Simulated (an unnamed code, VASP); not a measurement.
# Cross-check of CuF2 (CuF2 monolayer) between VASP and the unnamed code, part 2 of 2

Aim: how closely do two programs agree when they are given the same cell, functional and k mesh? The cell is taken from a series of runs on this material, whose earlier steps may have relaxed, scaled, displaced or heated it; both programs get it as it stands.

VASP 6.6.1 and the unnamed code.

So far: The starting structure; the unnamed code: single point, r2SCAN, DFT+U.

### Step 3. VASP: single point, r2SCAN, DFT+U

Level of this step: r2SCAN, DFT+U (Cu d 3.9 eV), spin-polarised from a ferromagnetic start; plane waves and PAW (Cu, F) (VASP).

The same cell, functional, mesh and smearing now go to VASP, with its own data sets.

Lines of VASP's logs that name or quote its potential files are left out.

File INCAR:

```
SYSTEM = CuF2
PREC = Accurate
ENCUT = 580
EDIFF = 1E-06
NELM = 200
ISMEAR = -1
SIGMA = 0.03
LREAL = .FALSE.
ALGO = Normal
METAGGA = R2SCAN
LASPH = .TRUE.
NBANDS = 36
ISPIN = 2
MAGMOM = 0.81 0.81 0.07 0.07 0.09 0.09
LDAU = .TRUE.
LDAUTYPE = 2
LDAUL = 2 -1
LDAUU = 3.9 0
LDAUJ = 0 0
LDAUPRINT = 1
LMAXMIX = 4
LORBIT = 11
LWAVE = .FALSE.
LCHARG = .FALSE.
ISIF = 2
GGA_COMPAT = .FALSE.
LMIXTAU = .TRUE.
KPAR = 2
```

File POSCAR:

```
CuF2
1.0
    3.5088301200      3.7327980000      0.0000000000
    0.0000000000      7.4655960000      0.0000000000
    0.0000000000      0.0000000000     15.0000000000
Cu F
2 4
Direct
    0.0000000000      0.0000000000      0.5000000000
    0.0000000000      0.5000000000      0.5000000000
    0.5000000000      0.7500000000      0.5000000000
    0.5000000000      0.2500000000      0.5000000000
    0.0000000000      0.2500000000      0.5000000000
    0.0000000000      0.7500000000      0.5000000000
```

File KPOINTS:

```
Automatic mesh
0
Gamma
7 7 1
0 0 0
```

The projector-augmented-wave data sets are Cu and F (PBE family, release 64).

The run is started by

```console
> mpirun -np 2 vasp_std
```

Numbers of over 12 decimals in the logs are rounded to 6 here.

Log:

```text
[banner, memory and clock lines left out]
running    2 mpi-ranks, on    1 nodes
 distrk:  each k-point on    1 cores,    2 groups
 distr:  one band on    1 cores,    1 groups

 POSCAR found type information on POSCAR CuF
 POSCAR found :  2 types and       6 ions
|                                                                             |
|               ----> ADVICE to this user running VASP <----                  |
|                                                                             |
|     You enforced a specific xc type in the INCAR file but a different       |
|     [... a line on the potential file left out ...]
|     I HOPE YOU KNOW WHAT YOU ARE DOING!                                     |
|                                                                             |

 LDA part: xc-table for (None), standard interpolation
 POSCAR, INCAR and KPOINTS ok, starting setup
 FFT: planning ... GRIDC
 FFT: planning ... GRID_SOFT
 FFT: planning ... GRID
 WAVECAR not read
 entering main loop
       N       E                     dE             d eps       ncg     rms          rms(c)
DAV:   1     0.563186338506E+03    0.56319E+03   -0.20087E+04  2304   0.124E+03
DAV:   2     0.553752067431E+02   -0.50781E+03   -0.44661E+03  2848   0.319E+02
DAV:   3    -0.525588865071E+02   -0.10793E+03   -0.10548E+03  2836   0.176E+02
DAV:   4    -0.581685832097E+02   -0.56097E+01   -0.55936E+01  3024   0.535E+01
DAV:   5    -0.582805910992E+02   -0.11201E+00   -0.11196E+00  2760   0.681E+00    0.143E+01
DAV:   6    -0.482010294693E+02    0.10080E+02   -0.28386E+01  3224   0.992E+01    0.616E+00
DAV:   7    -0.436855334933E+02    0.45155E+01   -0.54025E+00  3248   0.202E+01    0.337E+00
DAV:   8    -0.451637321762E+02   -0.14782E+01   -0.39681E-01  3104   0.116E+01    0.213E+00
DAV:   9    -0.423925806429E+02    0.27712E+01   -0.92288E-01  3144   0.141E+01    0.126E+00
DAV:  10    -0.423009148178E+02    0.91666E-01   -0.18577E-01  3444   0.430E+00    0.600E-01
DAV:  11    -0.423784407421E+02   -0.77526E-01   -0.50084E-02  3096   0.322E+00    0.186E-01
DAV:  12    -0.421684106295E+02    0.21003E+00   -0.21369E-02  2696   0.142E+00    0.123E-01
DAV:  13    -0.418062096804E+02    0.36220E+00   -0.12134E-01  2424   0.294E+00    0.138E-01
DAV:  14    -0.417912205751E+02    0.14989E-01   -0.63072E-02  2328   0.217E+00    0.157E-01
[...]
DAV:  29    -0.418071188933E+02    0.49447E-03   -0.14790E-04  2312   0.115E-01    0.421E-02
DAV:  30    -0.418071764313E+02   -0.57538E-04   -0.75941E-05  3076   0.147E-01    0.295E-02
DAV:  31    -0.418082361698E+02   -0.10597E-02   -0.35161E-04  3072   0.255E-01    0.805E-03
DAV:  32    -0.418082107834E+02    0.25386E-04   -0.26063E-05  2440   0.451E-02    0.708E-03
DAV:  33    -0.418083791346E+02   -0.16835E-03   -0.24182E-05  2884   0.607E-02    0.431E-03
DAV:  34    -0.418084296387E+02   -0.50504E-04   -0.12100E-05  2672   0.422E-02    0.200E-03
DAV:  35    -0.418084528834E+02   -0.23245E-04   -0.10972E-05  2736   0.400E-02    0.197E-03
DAV:  36    -0.418084534133E+02   -0.52988E-06   -0.23260E-06  2176   0.151E-02
   1 F= -.41808453E+02 E0= -.41808453E+02  d E =-.219642E-10  mag=     2.0000
```

OUTCAR, selected parts (step 3):

```text
ion  position               nearest neighbor table
   1  0.000  0.000  0.500-   3 1.75   4 1.75   6 1.87   5 1.87
   2  0.000  0.500  0.500-   4 1.75   3 1.75   6 1.87   5 1.87
   3  0.500  0.750  0.500-   2 1.75   1 1.75
   4  0.500  0.250  0.500-   1 1.75   2 1.75
   5  0.000  0.250  0.500-   1 1.87   2 1.87
   6  0.000  0.750  0.500-   1 1.87   2 1.87

  LATTYP: Found a base centered orthorhombic cell.
 ALAT       =     7.0176602400
 B/A-ratio  =     1.0638297872
 C/A-ratio  =     2.1374645519

 Subroutine GETGRP returns: Found  8 space group operations
 (whereof  8 operations were pure point group operations)

The static configuration has the point symmetry D_2h.

 Found     16 irreducible k-points:

   k-points           NKPTS =     16   k-points in BZ     NKDIM =     16   number of bands    NBANDS=     36

   dimension x,y,z NGX =    40 NGY =   60 NGZ =  120
   dimension x,y,z NGXF=    80 NGYF=  120 NGZF=  240

   ENCUT  =  580.0 eV  42.63 Ry    6.53 a.u.  10.06 14.66 29.46*2*pi/ulx,y,z

   NELECT =      50.0000    total number of electrons

 k-points in reciprocal lattice and weights: Automatic mesh
   0.00000000  0.00000000  0.00000000       0.020
   0.14285714  0.00000000  0.00000000       0.041
   0.28571429  0.00000000  0.00000000       0.041
   0.42857143  0.00000000  0.00000000       0.041
  -0.00000000  0.14285714  0.00000000       0.082
   0.28571429  0.14285714  0.00000000       0.082
   0.42857143  0.14285714  0.00000000       0.082
  -0.42857143  0.14285714  0.00000000       0.041
  -0.00000000  0.28571429  0.00000000       0.082
[...]
-0.42857143  0.42857143  0.00000000       0.082
  -0.28571429  0.42857143  0.00000000       0.041

atom =   1  type =  1  l = 2

 onsite density matrix

spin component  1

  0.9921  0.0000 -0.0000 -0.0000 -0.0000
  0.0000  0.9806  0.0000  0.0000  0.0000
 -0.0000  0.0000  0.9669 -0.0000 -0.0035
 -0.0000  0.0000 -0.0000  0.9852 -0.0000
 -0.0000  0.0000 -0.0035 -0.0000  1.0541

spin component  2

  0.9921 -0.0000  0.0000 -0.0000  0.0000
 -0.0000  0.9792 -0.0000 -0.0000 -0.0000
  0.0000 -0.0000  0.9573  0.0000  0.0212
 -0.0000 -0.0000  0.0000  0.9840  0.0000
  0.0000 -0.0000  0.0212  0.0000  0.2243

 occupancies and eigenvectors

  o =  0.2236  v =  0.0000  0.0000  0.0000  0.0000  0.0000  0.0000  0.0000 -0.0289 -0.0000  0.9996      0.0000  0.0000  0.0000  0.0000  0.0000  0.0000  0.0000  0.0000  0.0000  0.0000
  o =  0.9579  v =  0.0000  0.0000  0.0000  0.0000  0.0000  0.0000 -0.0000 -0.9996  0.0000 -0.0289      0.0000  0.0000  0.0000  0.0000  0.0000  0.0000  0.0000  0.0000  0.0000  0.0000
  o =  0.9667  v =  0.0000 -0.0000  0.9992 -0.0000  0.0398  0.0000  0.0000  0.0000  0.0000  0.0000      0.0000  0.0000  0.0000  0.0000  0.0000  0.0000  0.0000  0.0000  0.0000  0.0000
  o =  0.9792  v =  0.0000  0.0000  0.0000  0.0000  0.0000  0.0000  1.0000 -0.0000  0.0000 -0.0000      0.0000  0.0000  0.0000  0.0000  0.0000  0.0000  0.0000  0.0000  0.0000  0.0000
  o =  0.9806  v =  0.0000  1.0000  0.0000 -0.0000  0.0000  0.0000  0.0000  0.0000  0.0000  0.0000      0.0000  0.0000  0.0000  0.0000  0.0000  0.0000  0.0000  0.0000  0.0000  0.0000
  o =  0.9840  v =  0.0000  0.0000  0.0000  0.0000  0.0000  0.0000  0.0000 -0.0000 -1.0000  0.0000      0.0000  0.0000  0.0000  0.0000  0.0000  0.0000  0.0000  0.0000  0.0000  0.0000
  o =  0.9852  v =  0.0000  0.0000  0.0000  1.0000  0.0000  0.0000  0.0000  0.0000  0.0000  0.0000      0.0000  0.0000  0.0000  0.0000  0.0000  0.0000  0.0000  0.0000  0.0000  0.0000
  o =  0.9921  v =  0.0000  0.0000  0.0000  0.0000  0.0000  1.0000  0.0000  0.0000  0.0000  0.0000      0.0000  0.0000  0.0000  0.0000  0.0000  0.0000  0.0000  0.0000  0.0000  0.0000
  o =  0.9921  v =  1.0000  0.0000  0.0000  0.0000  0.0000  0.0000  0.0000  0.0000  0.0000  0.0000      0.0000  0.0000  0.0000  0.0000  0.0000  0.0000  0.0000  0.0000  0.0000  0.0000
  o =  1.0543  v =  0.0000  0.0000  0.0398 -0.0000 -0.9992  0.0000  0.0000  0.0000  0.0000  0.0000      0.0000  0.0000  0.0000  0.0000  0.0000  0.0000  0.0000  0.0000  0.0000  0.0000

atom =   2  type =  1  l = 2

 onsite density matrix

spin component  1

  0.9921  0.0000 -0.0000  0.0000 -0.0000
  0.0000  0.9806 -0.0000  0.0000 -0.0000
 -0.0000 -0.0000  0.9669  0.0000 -0.0035
  0.0000  0.0000  0.0000  0.9852 -0.0000
 -0.0000 -0.0000 -0.0035 -0.0000  1.0541

spin component  2

  0.9921 -0.0000  0.0000  0.0000  0.0000
 -0.0000  0.9792  0.0000  0.0000 -0.0000
  0.0000  0.0000  0.9573 -0.0000  0.0212
  0.0000  0.0000 -0.0000  0.9840  0.0000
  0.0000 -0.0000  0.0212  0.0000  0.2243

 occupancies and eigenvectors

  o =  0.2236  v =  0.0000  0.0000  0.0000  0.0000  0.0000  0.0000  0.0000 -0.0289 -0.0000  0.9996      0.0000  0.0000  0.0000  0.0000  0.0000  0.0000  0.0000  0.0000  0.0000  0.0000
  o =  0.9579  v =  0.0000  0.0000  0.0000  0.0000  0.0000  0.0000 -0.0000 -0.9996 -0.0000 -0.0289      0.0000  0.0000  0.0000  0.0000  0.0000  0.0000  0.0000  0.0000  0.0000  0.0000
  o =  0.9667  v =  0.0000 -0.0000  0.9992 -0.0000  0.0398  0.0000  0.0000  0.0000  0.0000  0.0000      0.0000  0.0000  0.0000  0.0000  0.0000  0.0000  0.0000  0.0000  0.0000  0.0000
  o =  0.9792  v =  0.0000  0.0000  0.0000  0.0000  0.0000  0.0000 -1.0000  0.0000  0.0000  0.0000      0.0000  0.0000  0.0000  0.0000  0.0000  0.0000  0.0000  0.0000  0.0000  0.0000
  o =  0.9806  v =  0.0000  1.0000  0.0000 -0.0000  0.0000  0.0000  0.0000  0.0000  0.0000  0.0000      0.0000  0.0000  0.0000  0.0000  0.0000  0.0000  0.0000  0.0000  0.0000  0.0000
  o =  0.9840  v =  0.0000  0.0000  0.0000  0.0000  0.0000  0.0000  0.0000 -0.0000  1.0000 -0.0000      0.0000  0.0000  0.0000  0.0000  0.0000  0.0000  0.0000  0.0000  0.0000  0.0000
  o =  0.9852  v =  0.0000 -0.0000 -0.0000 -1.0000 -0.0000  0.0000  0.0000  0.0000  0.0000  0.0000      0.0000  0.0000  0.0000  0.0000  0.0000  0.0000  0.0000  0.0000  0.0000  0.0000
  o =  0.9921  v =  0.0000  0.0000  0.0000  0.0000  0.0000  1.0000  0.0000  0.0000  0.0000  0.0000      0.0000  0.0000  0.0000  0.0000  0.0000  0.0000  0.0000  0.0000  0.0000  0.0000
  o =  0.9921  v =  1.0000  0.0000  0.0000  0.0000  0.0000  0.0000  0.0000  0.0000  0.0000  0.0000      0.0000  0.0000  0.0000  0.0000  0.0000  0.0000  0.0000  0.0000  0.0000  0.0000
  o =  1.0543  v =  0.0000  0.0000  0.0398 -0.0000 -0.9992  0.0000  0.0000  0.0000  0.0000  0.0000      0.0000  0.0000  0.0000  0.0000  0.0000  0.0000  0.0000  0.0000  0.0000  0.0000

 average (electrostatic) potential at core
       1 -81.2451       2 -81.2451       3 -87.8458       4 -87.8458       5 -87.0698
       6 -87.0698

 E-fermi :  -4.4060

 spin component 1
 k-point     1 :       0.0000    0.0000    0.0000
  band No.  band energies     occupation
    ...
     22      -7.2918      1.00000
     23      -6.9692      1.00000
     24      -6.9339      1.00000
     25      -6.7715      1.00000
     26      -5.0124      1.00000
     27      -0.3302      0.00000
     28       1.1118      0.00000
     29       1.5188      0.00000
     30       3.0816      0.00000
     31       3.3267      0.00000
    ...

 k-point     2 :       0.1429    0.0000    0.0000
  band No.  band energies     occupation
    ...
     22      -7.3895      1.00000
     23      -7.2163      1.00000
     24      -6.9404      1.00000
     25      -6.8884      1.00000
     26      -5.3477      1.00000
     27       0.0382      0.00000
     28       1.3164      0.00000
     29       1.7795      0.00000
     30       3.2160      0.00000
     31       3.2851      0.00000
    ...

 k-point     3 :       0.2857    0.0000    0.0000
  band No.  band energies     occupation
    ...
     22      -7.3629      1.00000
     23      -7.2870      1.00000
     24      -6.9548      1.00000
     25      -6.9359      1.00000
     26      -6.2483      1.00000
     27       1.0097      0.00000
     28       1.9071      0.00000
     29       2.5522      0.00000
     30       2.8530      0.00000
     31       2.9699      0.00000
    ...

 k-point     4 :       0.4286    0.0000    0.0000
  band No.  band energies     occupation
    ...
     22      -7.1351      1.00000
     23      -7.0511      1.00000
     24      -7.0322      1.00000
     25      -6.9661      1.00000
     26      -6.8972      1.00000
     27       2.2973      0.00000
     28       2.3469      0.00000
     29       2.7434      0.00000
     30       2.7794      0.00000
     31       3.5156      0.00000
    ...

 k-point     5 :      -0.0000    0.1429    0.0000
  band No.  band energies     occupation
    ...
     22      -7.3169      1.00000
     23      -7.0432      1.00000
     24      -6.9706      1.00000
     25      -6.8438      1.00000
     26      -5.1832      1.00000
     27      -0.1573      0.00000
     28       1.2082      0.00000
     29       1.6413      0.00000
     30       3.1772      0.00000
     31       3.2699      0.00000
    ...

 k-point     6 :       0.2857    0.1429    0.0000
  band No.  band energies     occupation
    ...
     22      -7.5075      1.00000
     23      -7.3406      1.00000
     24      -6.9834      1.00000
     25      -6.9824      1.00000
     26      -5.8070      1.00000
     27       0.5294      0.00000
     28       1.6097      0.00000
     29       2.1598      0.00000
     30       2.9617      0.00000
     31       2.9982      0.00000
    ...

  Total       13.7392781      1.6905636     -0.2095502      0.0000000      0.0000000      0.0000000
  in kB       56.0217165      6.8932495     -0.8544380      0.0000000      0.0000000      0.0000000
  external PRESSURE =      20.6868427 kB  Pullay stress =       0.0000000 kB

  energy-cutoff  :      580.00
  volume of cell :      392.93
      direct lattice vectors                 reciprocal lattice vectors
     3.508830120  3.732798000  0.000000000     0.284995274  0.000000000  0.000000000
     0.000000000  7.465596000  0.000000000    -0.142497637  0.133947779  0.000000000
     0.000000000  0.000000000 15.000000000     0.000000000  0.000000000  0.066666667

 POSITION                                       TOTAL-FORCE (eV/Angst)
 -----------------------------------------------------------------------------------
      0.00000      0.00000      7.50000         0.000000     -0.000000      0.000000
      0.00000      3.73280      7.50000         0.000000     -0.000000      0.000000
      1.75442      7.46560      7.50000         0.000000     -0.000000      0.000000
      1.75442      3.73280      7.50000         0.000000     -0.000000     -0.000000
      0.00000      1.86640      7.50000        -0.000000     -0.000000      0.000000
      0.00000      5.59920      7.50000        -0.000000      0.000000      0.000000
 -----------------------------------------------------------------------------------
    total drift:                                0.000000      0.000000     -0.000000

  FREE ENERGIE OF THE ION-ELECTRON SYSTEM (eV)
  ---------------------------------------------------
  free  energy   TOTEN  =       -41.8084534133 eV

  energy  without entropy=      -41.8084534133  energy(sigma->0) =      -41.80845341

 total charge
# of ion       s       p       d       tot
------------------------------------------
    1        0.363   0.453   9.094   9.910
    2        0.363   0.453   9.094   9.910
    3        1.732   4.457   0.000   6.189
    4        1.732   4.457   0.000   6.189
    5        1.731   4.413   0.000   6.143
    6        1.731   4.413   0.000   6.143
--------------------------------------------------
tot          7.652  18.644  18.188  44.484

 magnetization (x)
# of ion       s       p       d       tot
------------------------------------------
    1        0.010   0.011   0.842   0.862
    2        0.010   0.011   0.842   0.862
    3        0.006   0.061   0.000   0.068
    4        0.006   0.061   0.000   0.068
    5        0.007   0.075   0.000   0.082
    6        0.007   0.075   0.000   0.082
--------------------------------------------------
tot          0.045   0.295   1.684   2.024

[... 6 further parts left out ...]
```

### Step 4. Comparison

Known differences besides the potentials themselves: VASP starts from the moments at which the unnamed code ended; U acts on the PAW sphere in VASP and on atomic orbitals in the unnamed code, so only states and trends compare; VASP keeps PBE cores, the unnamed code makes them for the functional; the data sets hold 66 valence electrons in the unnamed code (on its default PAW (the set named soft_2) files) and 50 in VASP; the cutoff is 500 eV in the unnamed code and 580 eV in VASP; site moments are counted in spheres of each program's own size. Total energies have different zeros and are not compared.

Both answers:

```csv
quantity,unnamed code,VASP,difference
gap on the k mesh (eV),1.266,1.699,-0.433
total moment (μB),2.00,2.00,0.00
moment on Cu1 (μB),0.81,0.86,-0.06
moment on Cu2 (μB),0.81,0.86,-0.06
moment on F6 (μB),0.09,0.08,+0.01
moment on F5 (μB),0.09,0.08,+0.01
moment on F4 (μB),0.07,0.07,+0.01
moment on F3 (μB),0.07,0.07,+0.01
```

A gap on the mesh is an upper bound, since the band edges may lie between its points. Where the cell holds vacuum, a pressure given here is an average over it and none of the material.

### Step 5. Further runs

Further runs change the set-up of one program: the unnamed code's method, potentials or start, or VASP's data sets, cutoff or form of LDA. The table gives the unnamed code less VASP for each quantity, since a change that brings one quantity closer may part another.

```
                                                          run  gap on the k mesh (eV)  total moment (μB)
                                                     as above                   -0.43                  0
VASP with the data sets Cu_sv_GW and F and a cutoff of 670 eV                   -0.66                  0
```

### Step 6. What came out

| Quantity | Value |
| --- | --- |
| difference in gap on the k mesh (single point, r2SCAN, DFT+U) | -0.43 eV |

In words: The difference in gap on the k mesh is -0.43 eV (single point, r2SCAN, DFT+U). The data sets hold unlike numbers of valence electrons (66 in the unnamed code and 50 in VASP), so part of the differences may come from the potentials. Single point, r2SCAN, DFT+U, VASP with the data sets Cu_sv_GW and F and a cutoff of 670 eV: the difference in gap on the k mesh goes from -0.43 to -0.66 eV. How closely two codes agree says nothing of how well the functional describes the real material.

[Lines on the potential files, build, host, timing and source positions are cut from VASP's logs without a mark.]

[Logs are printed without paths, hosts, clocks, repeated set-up lines and the standing remarks that a program may print on its own settings, such as how far it seeks lower states.]

[Hosts, paths, dates, database ids (printed as entryN), source tags and the programs' standing remarks are cut or masked in the printed files.]

[VASP runs that did not converge can be left out without a line of their own.]
